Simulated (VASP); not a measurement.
# LuAl2Ge2 (P-3m1) in VASP: a series of runs

Runs on LuAl2Ge2. Level: r2SCAN. Tasks: single point.

Everything below comes from runs of VASP 6.6.1. Logs are shortened: lines on timing, memory, paths and dates and some standing lists are left out, and cuts for length are marked.

### Step 1. The cell of the first run

The structure is trigonal, space group P-3m1 (No. 164). Conventional cell: a = 4.220 Å, b = 4.220 Å, c = 6.469 Å, α = 90.00°, β = 90.00°, γ = 120.00°. Within 3.9 Å of Lu (site symmetry -3m) lie 6 Ge at 2.94 Å and 6 Al at 3.34 Å. Al (site symmetry 3m) has 4 Ge at 2.52 to 2.55 Å and 3 Al at 3.10 Å and 3 Lu at 3.34 Å within 3.4 Å. Ge (site symmetry 3m) has 4 Al at 2.52 to 2.55 Å and 3 Lu at 2.94 Å within 3.3 Å.

### Step 2. Single point, r2SCAN

The input, POSCAR:

```
LuAl2Ge2
1.0
    4.2201160151      0.0000000000      0.0000000000
   -2.1100580076      3.6547276760      0.0000000000
    0.0000000000      0.0000000000      6.4692949209
Lu Al Ge
1 2 2
Direct
    0.0000000000      0.0000000000      0.0000000000
    0.3333333333      0.6666666667      0.6475326319
    0.6666666667      0.3333333333      0.3524673681
    0.3333333333      0.6666666667      0.2531636673
    0.6666666667      0.3333333333      0.7468363327
```

The input, INCAR.step1:

```
SYSTEM = LuAl2Ge2
ALGO = Normal
EDIFF = 1E-4
ENCUT = 520
GGA = PE
ISMEAR = -1
LASPH = .True.
LCHARG = .False.
LREAL = .False.
LWAVE = .True.
NBANDS = 38
NELM = 80
PREC = Accurate
SIGMA = 0.1
```

The input, INCAR.step2:

```
SYSTEM = LuAl2Ge2
ALGO = Normal
EDIFF = 1E-6
ENCUT = 520
ISIF = 2
ISMEAR = -1
ISTART = 1
LASPH = .True.
LCHARG = .False.
LMIXTAU = .True.
LREAL = .False.
LWAVE = .False.
METAGGA = R2SCAN
NBANDS = 38
NELM = 80
PREC = Accurate
SIGMA = 0.1
```

The input, KPOINTS:

```
k-points
0
Gamma
  9 9 5
  0 0 0
```

Potentials or basis: VASP PAW PBE potentials, release 64 (Lu, Al, Ge_d).

Launch:

```
$ cat potpaw_PBE.64/Lu/POTCAR potpaw_PBE.64/Al/POTCAR potpaw_PBE.64/Ge_d/POTCAR > POTCAR
$ cp INCAR.step1 INCAR
$ mpirun -np 1 vasp_std > vasp.out
$ cp INCAR.step2 INCAR
$ mpirun -np 1 vasp_std > vasp.out
```

OUTCAR:

```text
SYSTEM = LuAl2Ge2
   EDIFF = 1E-6
   ENCUT = 520
   ISIF = 2
   ISMEAR = -1
   ISTART = 1
   LASPH = .True.
   LREAL = .False.
   METAGGA = R2SCAN
   NELM = 80
   PREC = Accurate

 ion  position               nearest neighbor table
   1  0.000  0.000  0.000-   4 2.94   5 2.94   5 2.94   4 2.94   5 2.94   4 2.94   2 3.34   3 3.34
                             2 3.34   3 3.34   3 3.34   2 3.34
   2  0.333  0.667  0.648-   5 2.52   5 2.52   5 2.52   4 2.55   3 3.10   3 3.10   3 3.10   1 3.34
                             1 3.34   1 3.34
   3  0.667  0.333  0.352-   4 2.52   4 2.52   4 2.52   5 2.55   2 3.10   2 3.10   2 3.10   1 3.34
                             1 3.34   1 3.34
   4  0.333  0.667  0.253-   3 2.52   3 2.52   3 2.52   2 2.55   1 2.94   1 2.94   1 2.94
   5  0.667  0.333  0.747-   2 2.52   2 2.52   2 2.52   3 2.55   1 2.94   1 2.94   1 2.94

  LATTYP: Found a hexagonal cell.
 ALAT       =     4.2201160151
 C/A-ratio  =     1.5329661312

  Lattice vectors:

 A1 = (   4.2201160151,   0.0000000000,   0.0000000000)
 A2 = (  -2.1100580076,   3.6547276760,   0.0000000000)
 A3 = (   0.0000000000,   0.0000000000,   6.4692949209)

Analysis of symmetry for initial positions (statically):
=====================================================================
 Subroutine PRICEL returns:
 Original cell was already a primitive cell.

 Routine SETGRP: Setting up the symmetry group for a
 hexagonal supercell.

 Subroutine GETGRP returns: Found 12 space group operations
 (whereof 12 operations were pure point group operations)
 out of a pool of 24 trial point group operations.

The static configuration has the point symmetry D_3d.

Analysis of symmetry for dynamics (positions and initial velocities):
=====================================================================
 Subroutine PRICEL returns:
 Original cell was already a primitive cell.

 Routine SETGRP: Setting up the symmetry group for a
 hexagonal supercell.

 Subroutine GETGRP returns: Found 12 space group operations
 (whereof 12 operations were pure point group operations)
 out of a pool of 24 trial point group operations.

The dynamic configuration has the point symmetry D_3d.

 Subroutine INISYM returns: Found 12 space group operations
 (whereof 12 operations are pure point group operations),
 and found     1 'primitive' translations

----------------------------------------------------------------------------------------

                                     Primitive cell

  volume of cell :      99.7784

  direct lattice vectors                    reciprocal lattice vectors
     4.220116015  0.000000000  0.000000000     0.236960310  0.136809099  0.000000000
    -2.110058008  3.654727676  0.000000000     0.000000000  0.273618198  0.000000000
     0.000000000  0.000000000  6.469294921     0.000000000  0.000000000  0.154576351

  length of vectors
     4.220116015  4.220116015  6.469294921     0.273618198  0.273618198  0.154576351

  position of ions in fractional coordinates (direct lattice)
     0.000000000  0.000000000  0.000000000
     0.333333333  0.666666667  0.647532632
     0.666666667  0.333333333  0.352467368
     0.333333333  0.666666667  0.253163667
     0.666666667  0.333333333  0.746836333

  ion indices of the primitive-cell ions
   primitive index   ion index
                 1           1
                 2           2
                 3           3
                 4           4
                 5           5

----------------------------------------------------------------------------------------

 KPOINTS: k-points

Automatic generation of k-mesh.
 Grid dimensions read from file:
 generate k-points for:    9    9    5

 Generating k-lattice:

  Cartesian coordinates                     Fractional coordinates (reciprocal lattice)
     0.026328923  0.015201011  0.000000000     0.111111111  0.000000000  0.000000000
     0.000000000  0.030402022  0.000000000     0.000000000  0.111111111  0.000000000
     0.000000000  0.000000000  0.030915270     0.000000000  0.000000000  0.200000000

  Length of vectors
     0.030402022  0.030402022  0.030915270

  Shift w.r.t. Gamma in fractional coordinates (k-lattice)
     0.000000000  0.000000000  0.000000000

 Subroutine IBZKPT returns following result:
 ===========================================

 Found     50 irreducible k-points:

 Following reciprocal coordinates:
            Coordinates               Weight
  0.000000  0.000000  0.000000      1.000000
  0.111111  0.000000  0.000000      6.000000
  0.222222  0.000000  0.000000      6.000000
  0.333333  0.000000  0.000000      6.000000
  0.444444  0.000000  0.000000      6.000000
  0.111111  0.111111  0.000000      6.000000
[... 16 lines left out ...]
  0.222222  0.111111  0.200000     12.000000
 -0.111111  0.333333  0.200000     12.000000
 [... further k-points ...]
   k-points           NKPTS =     50   k-points in BZ     NKDIM =     50   number of bands    NBANDS=     38
   number of dos      NEDOS =    301   number of ions     NIONS =      5
   total plane-waves  NPLWV =  49152
   dimension x,y,z NGX =    32 NGY =   32 NGZ =   48
   dimension x,y,z NGXF=    64 NGYF=   64 NGZF=   96
   ions per type =               1   2   2
   NGX,Y,Z   is equivalent  to a cutoff of  12.61, 12.61, 12.33 a.u.
   NGXF,Y,Z  is equivalent  to a cutoff of  25.21, 25.21, 24.67 a.u.
 SYSTEM =  LuAl2Ge2
   PREC   = accura    normal or accurate (medium, high low for compatibility)
   ISTART =      1    job   : 0-new  1-cont  2-samecut
   ICHARG =      0    charge: 1-file 2-atom 10-const
   ISPIN  =      1    spin polarized calculation?
   LNONCOLLINEAR =      F non collinear calculations
   LSORBIT =      F    spin-orbit coupling
   LASPH  =      T    aspherical Exc in radial PAW
   ENCUT  =  520.0 eV  38.22 Ry    6.18 a.u.   7.85  7.85 12.03*2*pi/ulx,y,z
   NELM   =     80;   NELMIN=  2; NELMDL=  0     # of ELM steps
   EDIFF  = 0.1E-05   stopping-criterion for ELM
   LREAL  =      F    real-space projection
   EDIFFG = 0.1E-04   stopping-criterion for IOM
   NSW    =      0    number of steps for IOM
   IBRION =     -1    ionic relax: 0-MD 1-quasi-New 2-CG
   NFREE  =      0    steps in history (QN), initial steepest desc. (CG)
   ISIF   =      2    stress and relaxation
   ISYM   =      2    0-nonsym 1-usesym 2-fastsym
   POTIM  = 0.5000    time-step for ionic-motion
   TEBEG  =    0.0;   TEEND  =   0.0 temperature during run
   PSTRESS=    0.0 pullay stress
   NELECT =      59.0000    total number of electrons
   NUPDOWN=      -1.0000    fix difference up-down
   EMIN   =  10.00;   EMAX   =-10.00  energy-range for DOS
   EFERMI =   0.00;   METHOD = LEGACY
   ISMEAR =    -1;   SIGMA  =   0.10  broadening in eV -4-tet -1-fermi 0-gaus
   EFERMI_NEDOS =   21; number of points for ismear=-14 and -15
   IALGO  =     38    algorithm
   IMIX   =      4    mixing-type and parameters
     AMIX     =   0.40;   BMIX     =  1.00
     AMIX_MAG =   1.60;   BMIX_MAG =  1.00
  volume/ion in A,a.u.               =      19.96       134.67
  Fermi-wavevector in a.u.,A,eV,Ry     =   1.374084  2.596643 25.689265  1.888108
  Thomas-Fermi vector in A             =   2.499543
   LORBIT       =      0    0 simple, 1 ext, 2 COOP (PROOUT), +10 PAW based schemes
   METAGGA = R2SCAN    functional components
   LHFCALC =     F    Hartree Fock is set to
   AEXX    =    0.0000 exact exchange contribution
   IVDW    =     0    specifies the selected vdW correction
   LEPSILON=     F    determine dielectric tensor
   LRPA    =     F    only Hartree local field effects (RPA)
 non-spin polarized calculation
  energy-cutoff  :      520.00
  volume of cell :       99.78
 maximum number of plane-waves:      2702
   NGX = 15   NGY = 15   NGZ = 25

 number of electron      59.0000010 magnetization

 Free energy of the ion-electron system (eV)
  ---------------------------------------------------
  ext. energy  EPLUGINS =         0.00000000
  ---------------------------------------------------
  free energy    TOTEN  =       -81.36930921 eV

  energy without entropy =      -81.32754421  energy(sigma->0) =      -81.34842671

 E-fermi :   6.2093     XC(G=0): -11.4016

 val. band max:        6.1753274438   @ k =   0.2222   0.1111   0.0000
 cond. band min:       6.2150938936   @ k =   0.0000   0.2222   0.4000
 fundamental gap:      0.0397664498
 Fermi energy:         6.2093042300

 k-point     1 :       0.0000    0.0000    0.0000
  band No.  band energies     occupation
      1     -52.5630      2.00000
      2     -22.5854      2.00000
      3     -22.5802      2.00000
      4     -22.5801      2.00000
      5     -19.1039      2.00000
      6     -19.1039      2.00000
[... 30 lines left out ...]
     37       8.3873      0.00000
     38       8.3873      0.00000

 k-point     2 :       0.1111    0.0000    0.0000
  band No.  band energies     occupation
      1     -52.5628      2.00000
      2     -22.5865      2.00000
      3     -22.5844      2.00000
      4     -22.5817      2.00000
      5     -19.1033      2.00000
      6     -19.1031      2.00000
[... 30 lines left out ...]
     37       9.1143      0.00000
     38       9.4143      0.00000

 k-point     3 :       0.2222    0.0000    0.0000
  band No.  band energies     occupation
      1     -52.5625      2.00000
      2     -22.6025      2.00000
      3     -22.5857      2.00000
      4     -22.5819      2.00000
      5     -19.1016      2.00000
      6     -19.1010      2.00000
[... 30 lines left out ...]
     37      10.2683      0.00000
     38      11.1459      0.00000

 k-point     4 :       0.3333    0.0000    0.0000
  band No.  band energies     occupation
      1     -52.5621      2.00000
      2     -22.6207      2.00000
      3     -22.5902      2.00000
      4     -22.5790      2.00000
      5     -19.1014      2.00000
      6     -19.0995      2.00000
[... 30 lines left out ...]
     37      10.9247      0.00000
     38      11.4788      0.00000
[... 703 lines left out ...]
      4     -22.5827      2.00000
      5     -19.1025      2.00000
      6     -19.1003      2.00000
[... 30 lines left out ...]
     37      10.2506      0.00000
     38      10.6965      0.00000

 k-point    23 :       0.2222    0.1111    0.2000
  band No.  band energies     occupation
      1     -52.5622      2.00000
      2     -22.6129      2.00000
      3     -22.5906      2.00000
      4     -22.5800      2.00000
      5     -19.1014      2.00000
      6     -19.0986      2.00000
[... 30 lines left out ...]
     37      10.5545      0.00000
     38      10.7817      0.00000

 k-point    24 :      -0.1111    0.3333    0.2000
  band No.  band energies     occupation
      1     -52.5622      2.00000
      2     -22.6129      2.00000
      3     -22.5906      2.00000
      4     -22.5800      2.00000
      5     -19.1021      2.00000
      6     -19.0995      2.00000
[... 30 lines left out ...]
     37      10.9971      0.00000
     38      11.2340      0.00000

 [... further k-points ...]
[... 5 lines left out ...]
  --------------------------------------------------------------------------------------
  -------------------------------------------------------------------------------------
  Total       -0.0766142     -0.0766142     -0.0762864      0.0000000     -0.0000000     -0.0000000
  in kB       -1.2302217     -1.2302217     -1.2249587      0.0000000     -0.0000000     -0.0000000
  external PRESSURE =      -1.2284674 kB  Pullay stress =       0.0000000 kB

 VOLUME and BASIS-vectors are now :
 -----------------------------------------------------------------------------
  energy-cutoff  :      520.00
  volume of cell :       99.78
      direct lattice vectors                 reciprocal lattice vectors
     4.220116015  0.000000000  0.000000000     0.236960310  0.136809099  0.000000000
    -2.110058008  3.654727676  0.000000000     0.000000000  0.273618198  0.000000000
     0.000000000  0.000000000  6.469294921     0.000000000  0.000000000  0.154576351

 POSITION                                       TOTAL-FORCE (eV/Angst)
 -----------------------------------------------------------------------------------
      0.00000      0.00000      0.00000        -0.000000      0.000000     -0.000000
     -0.00000      2.43649      4.18908        -0.000000      0.000000     -0.011600
      2.11006      1.21824      2.28022         0.000000     -0.000000      0.011600
     -0.00000      2.43649      1.63779        -0.000000      0.000000      0.024244
      2.11006      1.21824      4.83150        -0.000000      0.000000     -0.024244
 -----------------------------------------------------------------------------------
    total drift:                               -0.000000      0.000000      0.000000

  FREE ENERGIE OF THE ION-ELECTRON SYSTEM (eV)
  ---------------------------------------------------
  free  energy   TOTEN  =       -81.3693092095 eV

  energy  without entropy=      -81.3275442143  energy(sigma->0) =      -81.34842671
```

Wall time 24 min (1 thread of Intel Xeon 8259CL, shared host); peak memory 0.33 GiB.

What came out:

```yaml
Free_energy: -81.3693 eV
Pressure: -0.1 GPa
Largest_force: 0.024 eV/Å
Band_gap_on_the_k_mesh: zero (an odd number of electrons rules out a gap without spin polarisation)
```

Forces in eV/Å, atoms in the order of the input:
```
Lu   0.000  0.000  0.000
Al   0.000  0.000 -0.012
Al   0.000  0.000  0.012
Ge   0.000  0.000  0.024
Ge   0.000  0.000 -0.024
```

Caveat: the PAW data sets were made with another functional, which shifts forces and pressure a little; spin-orbit coupling is left out, which moves the levels of the heavy elements.

### Step 3. Single point, r2SCAN

The input, POSCAR:

```
LuAl2Ge2
1.0
    4.2201160199      0.0000000000      0.0000000000
   -2.1100580099      3.6547276801      0.0000000000
    0.0000000000      0.0000000000      6.4692949200
Lu Al Ge
1 2 2
Direct
    0.0000000000      0.0000000000      0.0000000000
    0.3333333333      0.6666666667      0.6475326300
    0.6666666667      0.3333333333      0.3524673700
    0.3333333333      0.6666666667      0.2531636700
    0.6666666667      0.3333333333      0.7468363300
```

The input, INCAR.step1:

```
SYSTEM = LuAl2Ge2
PREC = Accurate
ENCUT = 520
ISMEAR = -1
SIGMA = 0.1
LREAL = .FALSE.
LASPH = .TRUE.
NELM = 80
NBANDS = 38
GGA = PE
ALGO = Normal
EDIFF = 1E-4
LWAVE = .TRUE.
LCHARG = .FALSE.
```

The input, INCAR.step2:

```
SYSTEM = LuAl2Ge2
PREC = Accurate
ENCUT = 520
EDIFF = 1E-6
ISMEAR = -1
SIGMA = 0.1
LREAL = .FALSE.
LASPH = .TRUE.
NELM = 80
ALGO = Normal
ISIF = 2
LWAVE = .FALSE.
LCHARG = .FALSE.
METAGGA = R2SCAN
LMIXTAU = .TRUE.
NBANDS = 38
ISTART = 1
```

The input, KPOINTS:

```
regular mesh
0
G
  9 9 5
  0 0 0
```

Potentials or basis: VASP PAW PBE potentials, release 64 (Lu, Al, Ge_d).

Launch:

```
$ cat potpaw_PBE.64/Lu/POTCAR potpaw_PBE.64/Al/POTCAR potpaw_PBE.64/Ge_d/POTCAR > POTCAR
$ cp INCAR.step1 INCAR
$ mpirun -np 1 vasp_std > vasp.out
$ cp INCAR.step2 INCAR
$ mpirun -np 1 vasp_std > vasp.out
```

Wall time 18 min (1 thread of Intel Xeon 8259CL, shared host); peak memory 0.33 GiB.

It converged, with:

| Item | Value |
| --- | --- |
| Free energy | -81.3693 eV |
| Pressure | -0.1 GPa |
| Largest force | 0.024 eV/Å |
| Band gap on the k mesh | zero (an odd number of electrons rules out a gap without spin polarisation) |

Forces on the atoms (eV/Å):
```
Lu   0.000  0.000  0.000
Al   0.000  0.000 -0.012
Al   0.000  0.000  0.012
Ge   0.000  0.000  0.024
Ge   0.000  0.000 -0.024
```

Levels at points of the mesh, in eV from the Fermi level:
| k point | band 27 | band 28 | band 29 | band 30 | band 31 | band 32 | band 33 | band 34 |
| --- | --- | --- | --- | --- | --- | --- | --- | --- |
| (0.00, 0.00, 0.00) | -0.83 | -0.59 | -0.59 | 0.56 | 0.77 | 0.77 | 0.97 | 1.87 |

Caveat: the PAW data sets were made with another functional, which shifts forces and pressure a little; spin-orbit coupling is left out, which moves the levels of the heavy elements.

### Step 4. Single point, r2SCAN

This run uses another cell than the first one, of 20.35 Å³/atom.

The input, POSCAR:

```
LuAl2Ge2
1.0
    4.2480646212      0.0000000000      0.0000000000
   -2.1240323106      3.6789318789      0.0000000000
    0.0000000000      0.0000000000      6.5121391800
Lu Al Ge
1 2 2
Direct
    0.0000000000      0.0000000000      0.0000000000
    0.3333333333      0.6666666667      0.6474672130
    0.6666666667      0.3333333333      0.3525327870
    0.3333333333      0.6666666667      0.2540048327
    0.6666666667      0.3333333333      0.7459951673
```

The input, INCAR.step1:

```
SYSTEM = LuAl2Ge2
  PREC = Accurate
  ENCUT = 520
  ISMEAR = -1
  SIGMA = 0.1
  LREAL = .FALSE.
  LASPH = .TRUE.
  NELM = 60
  NBANDS = 38
  GGA = PE
  ALGO = Normal
  EDIFF = 1E-4
  LWAVE = .TRUE.
  LCHARG = .FALSE.
```

The input, INCAR.step2:

```
SYSTEM = LuAl2Ge2
  PREC = Accurate
  ENCUT = 520
  EDIFF = 1E-6
  ISMEAR = -1
  SIGMA = 0.1
  LREAL = .FALSE.
  LASPH = .TRUE.
  NELM = 60
  ALGO = Normal
  ISIF = 2
  LWAVE = .FALSE.
  LCHARG = .FALSE.
  METAGGA = R2SCAN
  LMIXTAU = .TRUE.
  NBANDS = 38
  ISTART = 1
```

The input, KPOINTS:

```
Automatic mesh
0
G
  9 9 5
  0 0 0
```

Launch:

```
$ cat potpaw_PBE.64/Lu/POTCAR potpaw_PBE.64/Al/POTCAR potpaw_PBE.64/Ge_d/POTCAR > POTCAR
$ cp INCAR.step1 INCAR
$ mpirun -np 1 vasp_std > vasp.out
$ cp INCAR.step2 INCAR
$ mpirun -np 1 vasp_std > vasp.out
```

It took 13 min on 1 thread of Intel Xeon 8259CL, shared host; peak memory 0.34 GiB.

Results (log left out):

* Free energy: -81.3615 eV
* Pressure: -1.6 GPa
* Largest force: 0.016 eV/Å
* Band gap on the k mesh: zero (an odd number of electrons rules out a gap without spin polarisation)

Forces on the atoms (eV/Å):
```
Lu   0.000  0.000  0.000
Al   0.000  0.000 -0.006
Al   0.000  0.000  0.006
Ge   0.000  0.000  0.016
Ge   0.000  0.000 -0.016
```

Levels at points of the mesh, in eV from the Fermi level:
```
           k point  band 27  band 28  band 29  band 30  band 31  band 32  band 33  band 34
(0.00, 0.00, 0.00)    -0.91    -0.59    -0.59     0.54     0.77     0.77     0.96     1.86
```

Caveat: the PAW data sets were made with another functional, which shifts forces and pressure a little; spin-orbit coupling is left out, which moves the levels of the heavy elements.

The gap in the log of VASP goes by the Fermi energy; the results here count the filled bands.